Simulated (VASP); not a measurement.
# LiPb (Pm-3m) in VASP: further runs

One crystal, LiPb, is run at these levels: LDA; tasks: single point.

Program: VASP 6.6.1. These are calculated values, not measurements. Logs are shortened: lines on timing, memory, paths and dates and some standing lists are left out, and cuts for length are marked.

### 1 The undisturbed crystal

It takes space group Pm-3m (No. 221, cubic). Conventional cell: a = 3.522 Å, b = 3.522 Å, c = 3.522 Å, α = 90.00°, β = 90.00°, γ = 90.00°. Li (site symmetry m-3m) is surrounded by 8 Pb at 3.05 Å. Pb (site symmetry m-3m) is surrounded by 8 Li at 3.05 Å.

### 2 Single point, LDA (volume scaled by 1.01)

The input, INCAR:

```
PREC = Accurate
ENCUT = 520
EDIFF = 1E-7
ISMEAR = -1
SIGMA = 0.03
LREAL = F
LASPH = T
NELM = 60
ALGO = Normal
ISIF = 2
LWAVE = F
LCHARG = F
GGA = CA
NBANDS = 16
```

The input, KPOINTS:

```
regular mesh
0
Gamma
  10 10 10
```

The input, POSCAR:

```
LiPb
1.0
    3.5337010826      0.0000000000      0.0000000000
    0.0000000000      3.5337010826      0.0000000000
    0.0000000000      0.0000000000      3.5337010826
Li Pb
1 1
Direct
    0.5000000000      0.5000000000      0.5000000000
    0.0000000000      0.0000000000      0.0000000000
```

Potentials or basis: VASP PAW LDA potentials, release 64 (Li_sv, Pb_d).

Started as:

```sh
$ cat potpaw_LDA.64/Li_sv/POTCAR potpaw_LDA.64/Pb_d/POTCAR > POTCAR
$ mpirun -np 1 vasp_std > vasp.out
```

OUTCAR:

```text
PREC = Accurate
   ENCUT = 520
   EDIFF = 1E-7
   ISMEAR = -1
   LREAL = F
   LASPH = T
   NELM = 60
   ISIF = 2
   GGA = CA

 ion  position               nearest neighbor table
   1  0.500  0.500  0.500-   2 3.06   2 3.06   2 3.06   2 3.06   2 3.06   2 3.06   2 3.06   2 3.06

   2  0.000  0.000  0.000-   1 3.06   1 3.06   1 3.06   1 3.06   1 3.06   1 3.06   1 3.06   1 3.06

  LATTYP: Found a simple cubic cell.
 ALAT       =     3.5337010826

  Lattice vectors:

 A1 = (   3.5337010826,   0.0000000000,   0.0000000000)
 A2 = (   0.0000000000,   3.5337010826,   0.0000000000)
 A3 = (   0.0000000000,   0.0000000000,   3.5337010826)

Analysis of symmetry for initial positions (statically):
=====================================================================
 Subroutine PRICEL returns:
 Original cell was already a primitive cell.

 Routine SETGRP: Setting up the symmetry group for a
 simple cubic supercell.

 Subroutine GETGRP returns: Found 48 space group operations
 (whereof 48 operations were pure point group operations)
 out of a pool of 48 trial point group operations.

The static configuration has the point symmetry O_h .

Analysis of symmetry for dynamics (positions and initial velocities):
=====================================================================
 Subroutine PRICEL returns:
 Original cell was already a primitive cell.

 Routine SETGRP: Setting up the symmetry group for a
 simple cubic supercell.

 Subroutine GETGRP returns: Found 48 space group operations
 (whereof 48 operations were pure point group operations)
 out of a pool of 48 trial point group operations.

The dynamic configuration has the point symmetry O_h .

 Subroutine INISYM returns: Found 48 space group operations
 (whereof 48 operations are pure point group operations),
 and found     1 'primitive' translations

----------------------------------------------------------------------------------------

                                     Primitive cell

  volume of cell :      44.1255

  direct lattice vectors                    reciprocal lattice vectors
     3.533701083  0.000000000  0.000000000     0.282989414  0.000000000  0.000000000
     0.000000000  3.533701083  0.000000000     0.000000000  0.282989414  0.000000000
     0.000000000  0.000000000  3.533701083     0.000000000  0.000000000  0.282989414

  length of vectors
     3.533701083  3.533701083  3.533701083     0.282989414  0.282989414  0.282989414

  position of ions in fractional coordinates (direct lattice)
     0.500000000  0.500000000  0.500000000
     0.000000000  0.000000000  0.000000000

  ion indices of the primitive-cell ions
   primitive index   ion index
                 1           1
                 2           2

----------------------------------------------------------------------------------------

 KPOINTS: regular mesh

Automatic generation of k-mesh.
 Grid dimensions read from file:
 generate k-points for:   10   10   10

 Generating k-lattice:

  Cartesian coordinates                     Fractional coordinates (reciprocal lattice)
     0.028298941  0.000000000  0.000000000     0.100000000  0.000000000  0.000000000
     0.000000000  0.028298941  0.000000000     0.000000000  0.100000000  0.000000000
     0.000000000  0.000000000  0.028298941     0.000000000  0.000000000  0.100000000

  Length of vectors
     0.028298941  0.028298941  0.028298941

  Shift w.r.t. Gamma in fractional coordinates (k-lattice)
     0.000000000  0.000000000  0.000000000

 Subroutine IBZKPT returns following result:
 ===========================================

 Found     56 irreducible k-points:

 Following reciprocal coordinates:
            Coordinates               Weight
  0.000000  0.000000  0.000000      1.000000
  0.100000  0.000000  0.000000      6.000000
  0.200000  0.000000  0.000000      6.000000
  0.300000  0.000000  0.000000      6.000000
  0.400000  0.000000  0.000000      6.000000
  0.500000  0.000000  0.000000      3.000000
[... 16 lines left out ...]
  0.200000  0.100000  0.100000     24.000000
  0.300000  0.100000  0.100000     24.000000
 [... further k-points ...]
   k-points           NKPTS =     56   k-points in BZ     NKDIM =     56   number of bands    NBANDS=     16
   number of dos      NEDOS =    301   number of ions     NIONS =      2
   total plane-waves  NPLWV =  21952
   dimension x,y,z NGX =    28 NGY =   28 NGZ =   28
   dimension x,y,z NGXF=    56 NGYF=   56 NGZF=   56
   ions per type =               1   1
   NGX,Y,Z   is equivalent  to a cutoff of  13.17, 13.17, 13.17 a.u.
   NGXF,Y,Z  is equivalent  to a cutoff of  26.35, 26.35, 26.35 a.u.
 SYSTEM =  unknown system
   PREC   = accura    normal or accurate (medium, high low for compatibility)
   ISTART =      0    job   : 0-new  1-cont  2-samecut
   ICHARG =      2    charge: 1-file 2-atom 10-const
   ISPIN  =      1    spin polarized calculation?
   LNONCOLLINEAR =      F non collinear calculations
   LSORBIT =      F    spin-orbit coupling
   LASPH  =      T    aspherical Exc in radial PAW
   ENCUT  =  520.0 eV  38.22 Ry    6.18 a.u.   6.57  6.57  6.57*2*pi/ulx,y,z
   NELM   =     60;   NELMIN=  2; NELMDL= -5     # of ELM steps
   EDIFF  = 0.1E-06   stopping-criterion for ELM
   LREAL  =      F    real-space projection
   EDIFFG = 0.1E-05   stopping-criterion for IOM
   NSW    =      0    number of steps for IOM
   IBRION =     -1    ionic relax: 0-MD 1-quasi-New 2-CG
   NFREE  =      0    steps in history (QN), initial steepest desc. (CG)
   ISIF   =      2    stress and relaxation
   ISYM   =      2    0-nonsym 1-usesym 2-fastsym
   POTIM  = 0.5000    time-step for ionic-motion
   TEBEG  =    0.0;   TEEND  =   0.0 temperature during run
   PSTRESS=    0.0 pullay stress
   NELECT =      17.0000    total number of electrons
   NUPDOWN=      -1.0000    fix difference up-down
   EMIN   =  10.00;   EMAX   =-10.00  energy-range for DOS
   EFERMI =   0.00;   METHOD = LEGACY
   ISMEAR =    -1;   SIGMA  =   0.03  broadening in eV -4-tet -1-fermi 0-gaus
   EFERMI_NEDOS =   21; number of points for ismear=-14 and -15
   IALGO  =     38    algorithm
   IMIX   =      4    mixing-type and parameters
     AMIX     =   0.40;   BMIX     =  1.00
     AMIX_MAG =   1.60;   BMIX_MAG =  1.00
  volume/ion in A,a.u.               =      22.06       148.89
  Fermi-wavevector in a.u.,A,eV,Ry     =   1.191227  2.251093 19.306975  1.419023
  Thomas-Fermi vector in A             =   2.327294
   LORBIT       =      0    0 simple, 1 ext, 2 COOP (PROOUT), +10 PAW based schemes
   GGA     = CA    functional components
   LHFCALC =     F    Hartree Fock is set to
   AEXX    =    0.0000 exact exchange contribution
   IVDW    =     0    specifies the selected vdW correction
   LEPSILON=     F    determine dielectric tensor
   LRPA    =     F    only Hartree local field effects (RPA)
 non-spin polarized calculation
  energy-cutoff  :      520.00
  volume of cell :       44.13
 maximum number of plane-waves:      1213
 NGX is ok and might be reduce to    28
   NGX = 13   NGY = 13   NGZ = 13

 number of electron      17.0000014 magnetization

 Free energy of the ion-electron system (eV)
  ---------------------------------------------------
  ext. energy  EPLUGINS =         0.00000000
  ---------------------------------------------------
  free energy    TOTEN  =        -6.95196907 eV

  energy without entropy =       -6.95024914  energy(sigma->0) =       -6.95110911

 E-fermi :   5.3493     XC(G=0):  -9.7088

 val. band max:        5.3454674649   @ k =   0.5000   0.3000   0.3000
 cond. band min:       5.4288917304   @ k =   0.2000   0.2000   0.1000
 fundamental gap:      0.0834242655
 Fermi energy:         5.3492668571

 k-point     1 :       0.0000    0.0000    0.0000
  band No.  band energies     occupation
      1     -40.3227      2.00000
      2     -11.4524      2.00000
      3     -11.4524      2.00000
      4     -11.2026      2.00000
      5     -11.2026      2.00000
      6     -11.2026      2.00000
[... 8 lines left out ...]
     15      18.0138      0.00000
     16      18.0138      0.00000

 k-point     2 :       0.1000    0.0000    0.0000
  band No.  band energies     occupation
      1     -40.3226      2.00000
      2     -11.4510      2.00000
      3     -11.4311      2.00000
      4     -11.2102      2.00000
      5     -11.2102      2.00000
      6     -11.2019      2.00000
[... 8 lines left out ...]
     15      17.4585      0.00000
     16      17.6329      0.00000

 k-point     3 :       0.2000    0.0000    0.0000
  band No.  band energies     occupation
      1     -40.3222      2.00000
      2     -11.4473      2.00000
      3     -11.3755      2.00000
      4     -11.2300      2.00000
      5     -11.2300      2.00000
      6     -11.2002      2.00000
[... 8 lines left out ...]
     15      16.1027      0.00000
     16      16.9614      0.00000

 k-point     4 :       0.3000    0.0000    0.0000
  band No.  band energies     occupation
      1     -40.3217      2.00000
      2     -11.4428      2.00000
      3     -11.3074      2.00000
      4     -11.2543      2.00000
      5     -11.2543      2.00000
      6     -11.1980      2.00000
[... 8 lines left out ...]
     15      15.6750      0.00000
     16      16.6430      0.00000
[... 324 lines left out ...]
 k-point    22 :       0.1000    0.1000    0.1000
  band No.  band energies     occupation
      1     -40.3223      2.00000
      2     -11.4181      2.00000
      3     -11.4181      2.00000
      4     -11.2180      2.00000
      5     -11.2169      2.00000
      6     -11.2169      2.00000
[... 8 lines left out ...]
     15      16.5570      0.00000
     16      16.5570      0.00000

 k-point    23 :       0.2000    0.1000    0.1000
  band No.  band energies     occupation
      1     -40.3219      2.00000
      2     -11.4146      2.00000
      3     -11.3615      2.00000
      4     -11.2379      2.00000
      5     -11.2373      2.00000
      6     -11.2153      2.00000
[... 8 lines left out ...]
     15      15.6378      0.00000
     16      16.3749      0.00000

 k-point    24 :       0.3000    0.1000    0.1000
  band No.  band energies     occupation
      1     -40.3215      2.00000
      2     -11.4102      2.00000
      3     -11.2921      2.00000
      4     -11.2626      2.00000
      5     -11.2623      2.00000
      6     -11.2129      2.00000
[... 8 lines left out ...]
     15      16.0278      0.00000
     16      18.0981      0.00000

 [... further k-points ...]
[... 5 lines left out ...]
  --------------------------------------------------------------------------------------
  -------------------------------------------------------------------------------------
  Total       -0.6540953     -0.6540953     -0.6540953      0.0000000      0.0000000      0.0000000
  in kB      -23.7499206    -23.7499206    -23.7499206      0.0000000      0.0000000      0.0000000
  external PRESSURE =     -23.7499206 kB  Pullay stress =       0.0000000 kB

 VOLUME and BASIS-vectors are now :
 -----------------------------------------------------------------------------
  energy-cutoff  :      520.00
  volume of cell :       44.13
      direct lattice vectors                 reciprocal lattice vectors
     3.533701083  0.000000000  0.000000000     0.282989414  0.000000000  0.000000000
     0.000000000  3.533701083  0.000000000     0.000000000  0.282989414  0.000000000
     0.000000000  0.000000000  3.533701083     0.000000000  0.000000000  0.282989414

 POSITION                                       TOTAL-FORCE (eV/Angst)
 -----------------------------------------------------------------------------------
      1.76685      1.76685      1.76685         0.000000      0.000000      0.000000
      0.00000      0.00000      0.00000         0.000000      0.000000      0.000000
 -----------------------------------------------------------------------------------
    total drift:                                0.000000      0.000000      0.000000

  FREE ENERGIE OF THE ION-ELECTRON SYSTEM (eV)
  ---------------------------------------------------
  free  energy   TOTEN  =        -6.9519690667 eV

  energy  without entropy=       -6.9502491445  energy(sigma->0) =       -6.95110911
```

Wall time 16 s (1 thread of AMD EPYC 9R45 (Zen 5), shared host); peak memory 0.13 GiB.

Results:

```
Free energy            : -6.9520 eV
Band gap on the k mesh : none (metal or under the smearing width)
```

Levels at points of the mesh, in eV from the Fermi level:
| k point | band 6 | band 7 | band 8 | band 9 | band 10 | band 11 | band 12 | band 13 |
| --- | --- | --- | --- | --- | --- | --- | --- | --- |
| (0.00, 0.00, 0.00) | -16.55 | -10.48 | 2.28 | 2.28 | 2.28 | 5.58 | 6.59 | 6.59 |
| (0.50, 0.00, 0.00) | -16.54 | -8.98 | -3.91 | 4.61 | 4.61 | 6.01 | 7.30 | 7.30 |
| (0.50, 0.50, 0.00) | -16.43 | -7.29 | -2.73 | -2.73 | 2.39 | 6.44 | 8.35 | 8.96 |
| (0.50, 0.50, 0.50) | -16.42 | -5.74 | -0.56 | -0.56 | -0.56 | 2.58 | 2.58 | 2.58 |

Caveat: the cutoff is under 1.25 times the usual one of these potentials, so pressure, stress and relaxed cells hold a basis-set (Pulay) error. The run has no spin-orbit coupling, so splittings on Pb are missing.

[end of part 1 of 2]
